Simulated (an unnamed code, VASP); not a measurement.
# TiS2 in two plane-wave programs

Wanted: the spread between two codes on one cell, functional and k mesh.

Method: plane waves, with VASP 6.6.1 beside it; single point at LDA, in the unnamed code.

The database entry behind the starting cell is an old determination (1949), so it need not match the best structure at ambient conditions.

## (1) Starting point

The structure is trigonal, space group P-3m1 (No. 164). Conventional cell: a = 3.412 Å, b = 3.412 Å, c = 5.695 Å, α = 90.00°, β = 90.00°, γ = 120.00°. S has 3 Ti at 2.43 Å nearest. Nearest to Ti lie 6 S at 2.43 Å. Farther neighbours and most contacts between anions are not listed.

## (2) VASP: single point, LDA

A single point gives forces, pressure and levels at one fixed geometry, so differences don't come from the geometry; what else differs is listed under the comparison.

Lines of VASP's logs that name or quote its potential files are left out.

File INCAR:

```
SYSTEM = TiS2
PREC = Accurate
ENCUT = 400
EDIFF = 1E-05
NELM = 100
ISMEAR = 0
SIGMA = 0.05
LREAL = .FALSE.
ALGO = Normal
GGA = CA
NBANDS = 45
LASPH = .TRUE.
LWAVE = .FALSE.
LCHARG = .FALSE.
KPAR = 8
ICORELEVEL = 1
```

File POSCAR:

```
TiS2
1.0
    0.0000000000     -5.9097573554      0.0000000000
    5.1180000000     -2.9548786777      0.0000000000
   -1.7060000000      2.9548786777      5.6950000000
S Ti S
1 3 5
Direct
    0.5833333333      0.2500000000      0.7500000000
    0.6666666667      0.6666666667      0.0000000000
    0.3333333333      0.3333333333      0.0000000000
    0.0000000000      0.0000000000      0.0000000000
    0.2500000000      0.9166666667      0.7500000000
    0.9166666667      0.5833333334      0.7500000000
    0.4166666667      0.7500000000      0.2500000000
    0.0833333333      0.4166666666      0.2500000000
    0.7500000000      0.0833333333      0.2500000000
```

File KPOINTS:

```
Automatic mesh
0
Gamma
4 4 4
0 0 0
```

PAW data sets: S, Ti_sv and S (PBE family, release 64).

Command:

```
$ mpirun -np 8 vasp_std
```

Numbers of over 12 decimals in the logs are rounded to 6 here.

The program printed:

```text
[banner, memory and clock lines left out]
running    8 mpi-ranks, on    1 nodes
 distrk:  each k-point on    1 cores,    8 groups
 distr:  one band on    1 cores,    1 groups

 POSCAR found type information on POSCAR S TiS
 POSCAR found :  3 types and       9 ions
|                                                                             |
|           W    W    AA    RRRRR   N    N  II  N    N   GGGG   !!!           |
|           W    W   A  A   R    R  NN   N  II  NN   N  G    G  !!!           |
|           W    W  A    A  R    R  N N  N  II  N N  N  G       !!!           |
|           W WW W  AAAAAA  RRRRR   N  N N  II  N  N N  G  GGG   !            |
|           WW  WW  A    A  R   R   N   NN  II  N   NN  G    G                |
|           W    W  A    A  R    R  N    N  II  N    N   GGGG   !!!           |
|                                                                             |
|     For optimal performance we recommend to set                             |
|       NCORE = 2 up to number-of-cores-per-socket                            |
|     NCORE specifies how many cores store one orbital (NPAR=cpu/NCORE).      |
|     This setting can greatly improve the performance of VASP for DFT.       |
|     The default, NCORE=1 might be grossly inefficient on modern             |
|     multi-core architectures or massively parallel machines. Do your        |
|     Unfortunately you need to use the default for GW and RPA                |
|     calculations (for HF NCORE is supported but not extensively tested      |
|     yet).                                                                   |
|                                                                             |

|                                                                             |
|               ----> ADVICE to this user running VASP <----                  |
|                                                                             |
|     You enforced a specific xc type in the INCAR file but a different       |
|     [... a line on the potential file left out ...]
|     I HOPE YOU KNOW WHAT YOU ARE DOING!                                     |
|                                                                             |

 LDA part: xc-table for (Slater(with rela. corr.)+CA(PZ))
 , standard interpolation
 POSCAR, INCAR and KPOINTS ok, starting setup
 FFT: planning ... GRIDC
 FFT: planning ... GRID_SOFT
 FFT: planning ... GRID
 WAVECAR not read
 entering main loop
       N       E                     dE             d eps       ncg     rms          rms(c)
DAV:   1     0.751069002720E+03    0.75107E+03   -0.29353E+04  1260   0.137E+03
DAV:   2     0.430730797195E+02   -0.70800E+03   -0.68625E+03  1321   0.425E+02
DAV:   3    -0.681049446335E+02   -0.11118E+03   -0.10808E+03  1905   0.151E+02
DAV:   4    -0.768960424606E+02   -0.87911E+01   -0.87673E+01  1952   0.395E+01
DAV:   5    -0.773439037271E+02   -0.44786E+00   -0.44771E+00  1824   0.746E+00    0.249E+01
DAV:   6    -0.694535937903E+02    0.78903E+01   -0.11011E+02  1673   0.570E+01    0.183E+01
DAV:   7    -0.669462373226E+02    0.25074E+01   -0.52206E+01  1732   0.364E+01    0.864E+00
DAV:   8    -0.660148392631E+02    0.93140E+00   -0.67825E+00  1634   0.140E+01    0.377E+00
DAV:   9    -0.660587296705E+02   -0.43890E-01   -0.45560E-01  1867   0.277E+00    0.252E+00
DAV:  10    -0.660249468354E+02    0.33783E-01   -0.75522E-01  1658   0.470E+00    0.119E+00
DAV:  11    -0.660048089898E+02    0.20138E-01   -0.16193E-01  1669   0.211E+00    0.315E-01
DAV:  12    -0.660043022233E+02    0.50677E-03   -0.84430E-03  1529   0.504E-01    0.182E-01
DAV:  13    -0.660041765771E+02    0.12565E-03   -0.60484E-04  1684   0.133E-01    0.903E-02
DAV:  14    -0.660041851306E+02   -0.85535E-05   -0.30621E-05  1284   0.290E-02
   1 F= -.66004185E+02 E0= -.66002557E+02  d E =-.325608E-02
```

Parts of OUTCAR (step 2):

```text
ion  position               nearest neighbor table
   1  0.583  0.250  0.750-   3 2.43   4 2.43   2 2.43
   2  0.667  0.667  0.000-   9 2.43   6 2.43   7 2.43   8 2.43   5 2.43   1 2.43
   3  0.333  0.333  0.000-   5 2.43   8 2.43   1 2.43   6 2.43   9 2.43   7 2.43
   4  0.000  0.000  0.000-   6 2.43   8 2.43   5 2.43   9 2.43   1 2.43   7 2.43
   5  0.250  0.917  0.750-   3 2.43   4 2.43   2 2.43
   6  0.917  0.583  0.750-   4 2.43   2 2.43   3 2.43
   7  0.417  0.750  0.250-   2 2.43   4 2.43   3 2.43
   8  0.083  0.417  0.250-   4 2.43   3 2.43   2 2.43
   9  0.750  0.083  0.250-   2 2.43   4 2.43   3 2.43

  LATTYP: Found a trigonal (rhomboedric) cell.
 ALAT       =     6.6388831139
 COS(alpha) =     0.6037956319

 Subroutine GETGRP returns: Found  3 space group operations
 (whereof  1 operations were pure point group operations)

The static configuration has the point symmetry C_1 .
 The point group associated with its full space group is C_3 .

 Found     14 irreducible k-points:

   k-points           NKPTS =     14   k-points in BZ     NKDIM =     14   number of bands    NBANDS=     45

   dimension x,y,z NGX =    40 NGY =   40 NGZ =   48
   dimension x,y,z NGXF=    80 NGYF=   80 NGZF=   96

   ENCUT  =  400.0 eV  29.40 Ry    5.42 a.u.   9.64  9.64 10.83*2*pi/ulx,y,z

   NELECT =      72.0000    total number of electrons

 k-points in reciprocal lattice and weights: Automatic mesh
   0.00000000  0.00000000  0.00000000       0.016
   0.25000000 -0.00000000 -0.00000000       0.094
   0.50000000 -0.00000000 -0.00000000       0.047
   0.25000000  0.25000000 -0.00000000       0.094
   0.50000000  0.25000000 -0.00000000       0.094
  -0.25000000  0.25000000 -0.25000000       0.094
  -0.25000000  0.25000000  0.00000000       0.094
   0.50000000  0.50000000 -0.00000000       0.047
   0.00000000  0.00000000  0.25000000       0.031
[...]
0.50000000  0.25000000  0.25000000       0.094
   0.00000000  0.00000000  0.50000000       0.016

 the core state eigenenergies are
   1-  1s  -2393.6327  2s   -199.8062  2p   -144.5689
   2-  1s  -4858.7167  2s   -527.2663  2p   -434.5616
   3-  1s  -4858.7167  2s   -527.2663  2p   -434.5616
   4-  1s  -4858.7167  2s   -527.2663  2p   -434.5616
   5-  1s  -2393.6326  2s   -199.8061  2p   -144.5688
   6-  1s  -2393.6328  2s   -199.8062  2p   -144.5689
   7-  1s  -2393.6326  2s   -199.8061  2p   -144.5688
   8-  1s  -2393.6326  2s   -199.8061  2p   -144.5688
   9-  1s  -2393.6326  2s   -199.8061  2p   -144.5688

 E-fermi :   5.2290

 k-point     1 :       0.0000    0.0000    0.0000
  band No.  band energies     occupation
    ...
     30       2.9197      2.00000
     31       2.9197      2.00000
     32       2.9197      2.00000
     33       2.9197      2.00000
     34       5.2090      1.42789
     35       5.3073      0.02673
     36       5.3073      0.02673
     37       5.6334      0.00000
     38       5.6334      0.00000
     39       6.0288      0.00000
    ...

 k-point     2 :       0.2500   -0.0000   -0.0000
  band No.  band energies     occupation
    ...
     32       3.3758      2.00000
     33       3.5307      2.00000
     34       3.8207      2.00000
     35       4.3433      2.00000
     36       4.9826      2.00000
     37       5.7624      0.00000
     38       5.8612      0.00000
     39       6.1353      0.00000
     40       6.2498      0.00000
     41       6.5079      0.00000
    ...

 k-point     3 :       0.5000   -0.0000   -0.0000
  band No.  band energies     occupation
    ...
     33       3.9766      2.00000
     34       3.9805      2.00000
     35       4.2194      2.00000
     36       4.2194      2.00000
     37       5.0772      1.99998
     38       5.8748      0.00000
     39       5.8748      0.00000
     40       6.5736      0.00000
     41       6.5736      0.00000
     42       6.6546      0.00000
    ...

  Total       -7.4217880     -7.4217880     -5.6156165      0.0000001      0.0000000     -0.0000000
  in kB      -69.0327965    -69.0327965    -52.2329268      0.0000007      0.0000000     -0.0000000
  external PRESSURE =     -63.4328399 kB  Pullay stress =       0.0000000 kB

  energy-cutoff  :      400.00
  volume of cell :      172.25
      direct lattice vectors                 reciprocal lattice vectors
     0.000000000 -5.909757355  0.000000000    -0.097694412 -0.169211685  0.058530875
     5.118000000 -2.954878678  0.000000000     0.195388824  0.000000000  0.058530875
    -1.706000000  2.954878678  5.695000000     0.000000000  0.000000000  0.175592625

 POSITION                                       TOTAL-FORCE (eV/Angst)
 -----------------------------------------------------------------------------------
      0.00000     -1.96992      4.27125         0.000000      0.000000      0.368900
      3.41200     -5.90976      0.00000         0.000071     -0.000017      0.000002
      1.70600     -2.95488      0.00000        -0.000021      0.000071      0.000002
      0.00000      0.00000      0.00000        -0.000051     -0.000053      0.000002
      3.41200     -1.96992      4.27125         0.000000     -0.000000      0.368783
      1.70600     -4.92480      4.27125         0.000000     -0.000000      0.368854
      3.41200     -3.93984      1.42375        -0.000023      0.000017     -0.368848
      1.70600     -0.98496      1.42375         0.000026      0.000011     -0.368848
     -0.00000     -3.93984      1.42375        -0.000004     -0.000028     -0.368848
 -----------------------------------------------------------------------------------
    total drift:                               -0.000000      0.000002      0.000017

  FREE ENERGIE OF THE ION-ELECTRON SYSTEM (eV)
  ---------------------------------------------------
  free  energy   TOTEN  =       -66.0041851306 eV

  energy  without entropy=      -66.0009290531  energy(sigma->0) =      -66.00255709

[... 3 further parts left out ...]
```

These are scalar-relativistic Kohn-Sham levels of the ground state, with no core hole, so they are not binding energies.

## (3) the unnamed code: single point, LDA

The unnamed code runs on its default PAW (the set named soft_2) files.

The same cell, functional (in two slightly different forms), mesh and smearing now go to the unnamed code, which takes its cutoff from its data sets.

File input.yaml:

```yaml
crystal:
  lattice:
    - [0.0, -5.9097573554, 0.0]
    - [5.118, -2.9548786777, 0.0]
    - [-1.706, 2.9548786777, 5.695]
  atoms:
    - { symbol: S, position: [0.5833333333, 0.25, 0.75] }
    - { symbol: Ti, position: [0.6666666667, 0.6666666667, 0.0] }
    - { symbol: Ti, position: [0.3333333333, 0.3333333333, 0.0] }
    - { symbol: Ti, position: [0.0, 0.0, 0.0] }
    - { symbol: S, position: [0.25, 0.9166666667, 0.75] }
    - { symbol: S, position: [0.9166666667, 0.5833333334, 0.75] }
    - { symbol: S, position: [0.4166666667, 0.75, 0.25] }
    - { symbol: S, position: [0.0833333333, 0.4166666666, 0.25] }
    - { symbol: S, position: [0.75, 0.0833333333, 0.25] }
hamiltonian:
  xc: lda
  pseudopotentials: { kind: paw }
kpoints:
  mp_grid: { grid: [4, 4, 4] }
scf:
  occupations: { method: gaussian, width: 0.05 }
  n_extra_bands: 6
output:
  forces: true
  stress: true
  eigenvalues: true
```

Command:

```
$ dft run input.yaml --threads 4 --pin off --max-ram 9216MiB --backend cpu --events-out ev --progress --plain --runs-dir out
```

The program printed:

```text
scf.n_extra_bands = 6 over 36 filled bands (N_el = 72.0): the run solves 42 bands
Engine: dft, aarch64-unknown-linux-gnu
Pseudopotentials: kind: paw
Pseudopotential: S, paw, valence charge 6, recommended cutoff 420 eV (normal), S.paw
Pseudopotential: Ti, paw, valence charge 12, recommended cutoff 420 eV (normal), Ti.paw
Functional definition: SPW92
  exchange = slater_x
  correlation = pw_c
Crystal: 9 atoms, lattice volume = 172.252 Å³
Basis set: ecut = 420 eV, 3355 PW (Γ)
Bands: 42, of which v1, the nominal top of the filled ones, is band 36 counted from 1 (35 counted from 0)
Symmetry: 18 space group operations
Space group: P-3m1 (ITA 164), of the structure as read, at distance tolerance 5.6e-5 Å
k-points: 14 of 64
Non-local potential: S, projectors of the file, l = 0: 2, l = 1: 2, l = 2: 2
Non-local potential: Ti, projectors of the file, l = 0: 3, l = 1: 2, l = 2: 3, l = 3: 1
PAW form: soft (Blöchl's): semilocal exchange-correlation on the pseudo side does not see the compensation charge
PAW frozen core: S, regenerated for the run's functional, and the local potential with it (the file was generated under x = pbe(κ = 0.804, μ = 0.219515), c = pbe(β = 0.066725))
PAW frozen core: Ti, regenerated for the run's functional, and the local potential with it (the file was generated under x = pbe(κ = 0.804, μ = 0.219515), c = pbe(β = 0.066725))
PAW one-centre angular grid: S, 110 points (default); XC on 64 Gauss nodes
PAW one-centre angular grid: Ti, 590 points (default); XC on 64 Gauss nodes
Initial density: superposition of atomic densities (neutral atoms: chi_scale 0, normalization atom), corrected by the library's trained network
Initial wavefunctions: pseudopotential atomic-orbital guess
Functional: x = slater, c = lda
SCF iter   1: F=—  HF=-12580.231071 eV  |F-HF|=—  |Δ(HF+E_count)|=         —  Δρ=6.96e-3  dr2=1.22e-1  ethr=1.77e-3  ⟨swp⟩=4.7  Hψ=2206  notcnv=0
preconditioner: auto → Kerker (q_TF=auto, 2.359 Å⁻¹)  [metal: Δε(μ)=0.077 eV  Ē_g=6.137 eV  σ=0.050 eV  W_gap=0.49  n_scr=34 (ndim 8)  ℏωp=19.6 eV  f_vac=0.009  D(μ)=3.72/eV (n_scr^D=20)]
SCF iter   2: F=—  HF=-12580.219093 eV  |F-HF|=—  |Δ(HF+E_count)|=   1.20e-2  Δρ=3.98e-3  dr2=3.73e-2  ethr=1.70e-4  ⟨swp⟩=1.1  Hψ=702  notcnv=0
SCF iter   3: F=—  HF=-12580.213991 eV  |F-HF|=—  |Δ(HF+E_count)|=   5.10e-3  Δρ=4.36e-4  dr2=4.17e-4  ethr=5.18e-5  ⟨swp⟩=2.0  Hψ=800  notcnv=0  defer=2
SCF iter   4: F=—  HF=-12580.214005 eV  |F-HF|=—  |Δ(HF+E_count)|=   1.43e-5  Δρ=1.36e-4  dr2=1.07e-4  ethr=5.79e-7  ⟨swp⟩=2.1  Hψ=879  notcnv=0  defer=2
SCF iter   5: F=—  HF=-12580.213998 eV  |F-HF|=—  |Δ(HF+E_count)|=   7.50e-6  Δρ=5.05e-5  dr2=1.30e-5  ethr=1.48e-7  ⟨swp⟩=2.0  Hψ=781  notcnv=0  defer=2
SCF iter   6: F=—  HF=-12580.214016 eV  |F-HF|=—  |Δ(HF+E_count)|=   1.89e-5  Δρ=1.45e-5  dr2=1.11e-6  ethr=1.81e-8  ⟨swp⟩=2.0  Hψ=793  notcnv=0  defer=2
SCF iter   7: F=-12580.214016 eV  HF=-12580.214016 eV  |F-HF|=6.03e-9  |Δ(HF+E_count)|=   1.22e-7  Δρ=3.70e-6  dr2=3.79e-8  ethr=1.39e-10  ⟨swp⟩=7.4  Hψ=2547  notcnv=0
SCF 1 converged in 7 iterations: F = -12580.214016 eV  dr2 = 3.79e-8
  greatest PAW one-centre occupation: 0.999 electrons in one spin orbital (limit 2), on the Ti atom at site 3 (counted from 0), in its partial waves of l = 0
SCF converged after 7 iterations
Free energy (F): -12580.214016 eV
Harris-Foulkes:  -12580.214016 eV  (|F-HF|=6.03e-9)
Internal energy: -12580.210873 eV  (E = F + TS)
E sigma→0 (E₀):  -12580.212445 eV
Entropy (-TS):   -0.003143 eV (-0.349 meV/atom)
Fermi energy:    7.582777 eV
--- Per-component energies (eV) ---
  E_band       = -652.336056
  E_kinetic    = 1453.747966
  E_local      = -4723.033387  (includes V_loc(G=0)·N_el)
  E_nonlocal   = 205.983619
  E_hartree    = 1922.143826
  E_xc         = -868.235115
  E_vxc        = -892.184816  (∫ρ·V_xc dr)
  E_paw        = -6405.410764  (= ΣΔE_a)
  E_vpaw       = -541.135736  (= ΣTr[D̂ρ^β])
  E_aug_tail   = 0.000345  (compensation charges beyond the density's cutoff)
  E_ewald      = -4167.304400
  E_core_change = 1.897036  (= ΣΔE_core)
  E_smearing   = -0.003143  (= −TS)
  E_closure    = 0.000000  (closes the sum)
  Σ components = -12580.214016   (vs F -12580.214016, Δ=0.00e0)
--- Forces (eV/Å), atoms counted from 1 ---
  atom   1  S      0.00000000     0.00000000     0.42034548
  atom   2  Ti    -0.00000000     0.00000000    -0.00000000
  atom   3  Ti    -0.00000000     0.00000000     0.00000000
  atom   4  Ti     0.00000000     0.00000000     0.00000000
  atom   5  S      0.00000000     0.00000000     0.42034548
  atom   6  S      0.00000000     0.00000000     0.42034548
  atom   7  S     -0.00000000    -0.00000000    -0.42034548
  atom   8  S     -0.00000000    -0.00000000    -0.42034548
  atom   9  S     -0.00000000    -0.00000000    -0.42034548
  max |Σ_I F_I| component: 5.55e-17 eV/Å
--- Stress (GPa, compression-positive) ---
       -6.876552       0.000000      -0.000000
       -0.000000      -6.876552      -0.000000
       -0.000000      -0.000000      -5.114240
  P = ⅓ Tr σ = -6.2891 GPa (-62.891 kbar)
--- Band table (eV; the first three rows and the last of 14) ---
  k-point 0: bands = [... 32 lower, 5.2809, 7.5639, 7.6587, 7.6587, 7.9891, 7.9891, 8.3858, 8.6552, ... 2 higher]
  k-point 1: bands = [... 32 lower, 5.3576, 6.3614, 7.5661, 7.5661, 7.9804, 7.9804, 8.6419, 8.6585, ... 2 higher]
  k-point 2: bands = [... 32 lower, 5.0858, 5.0858, 7.4789, 7.4789, 7.9700, 7.9700, 8.6457, 8.6457, ... 2 higher]
  k-point 13: bands = [... 32 lower, 5.9236, 6.3260, 6.4008, 6.7799, 7.7850, 7.9452, 8.0202, 8.9517, ... 2 higher]
```

It took 1.8 s on 4 threads of Arm Neoverse V2, shared host; peak memory 0.52 GiB; 5.1 s of CPU time.

The run ends at a pressure of -6.29 GPa, with forces up to 0.42 eV/Å.

## (4) Side by side

Known differences besides the PAW data sets themselves: the two LDA forms differ slightly; the cutoff is 420 eV in the unnamed code and 400 eV in VASP; the unnamed code makes its cores anew for this functional, VASP keeps those of its PBE data sets. Total energies have different zeros and are not compared.

The two programs side by side:

```csv
quantity,unnamed code,VASP,difference
pressure (GPa),-6.29,-6.34,+0.05
```

Forces (eV/Å; atoms numbered as in POSCAR):

```csv
atom,"unnamed code x, y, z","VASP x, y, z"
S1,"0.000, 0.000, 0.420","0.000, 0.000, 0.369"
Ti2,"0.000, 0.000, 0.000","0.000, 0.000, 0.000"
Ti3,"0.000, 0.000, 0.000","0.000, 0.000, 0.000"
Ti4,"0.000, 0.000, 0.000","0.000, 0.000, 0.000"
S5,"0.000, 0.000, 0.420","0.000, 0.000, 0.369"
S6,"0.000, 0.000, 0.420","0.000, 0.000, 0.369"
S7,"0.000, 0.000, -0.420","0.000, 0.000, -0.369"
S8,"0.000, 0.000, -0.420","0.000, 0.000, -0.369"
S9,"0.000, 0.000, -0.420","0.000, 0.000, -0.369"
```

The forces differ by 24 meV/Å r.m.s., which is 14.0 % of the r.m.s. force of 0.17 eV/Å (both taken over all components). The unnamed code's pressure holds a Pulay correction of 0.02 GPa; VASP's holds none.

## (5) What moves the difference

The difference is large enough to ask for its cause, so further runs change the set-up of one program at a time, as the table lists.

```csv
run,r.m.s. force difference (meV/Å)
as above,24
"cores kept as stored, as VASP does, whose cores stay as stored",16
The unnamed code's all-electron LAPW method,23
The unnamed code's larger PAW set (cutoff 910 eV),23
norm-conserving potentials (cutoff 1143 eV),25
```

Wall times of the further runs, in the table's order: the unnamed code 1.3 s, the unnamed code 13 s, the unnamed code 6.9 s and the unnamed code 7 s, on 4 threads of Arm Neoverse V2, shared host.

## (6) Results

```json
{"r.m.s. force difference (single point, LDA)": "24 meV/Å"}
```

What this shows: The r.m.s. force difference is 24 meV/Å (single point, LDA), beyond the 12 meV/Å picked in this series as the mark of a large difference. For single point, LDA: cores kept as stored, as VASP does, whose cores stay as stored cuts the r.m.s. force difference from 24 to 16 meV/Å; whether that points to the cause isn't shown, since only the unnamed code's side was varied. The all-electron run, which needs no data set, lies 23 meV/Å from VASP, against 24 for the unnamed code's PAW result. Differences of this kind measure data sets and numerical settings, not the functional's error against experiment.

[Lines on the potential files, build, host, timing and source positions are cut from VASP's logs without a mark.]

[Logs are printed without paths, hosts, clocks, repeated set-up lines and the standing remarks that a program may print on its own settings, such as how far it seeks lower states.]

[Hosts, paths, dates, database ids (printed as entryN), source tags and the programs' standing remarks are cut or masked in the printed files.]
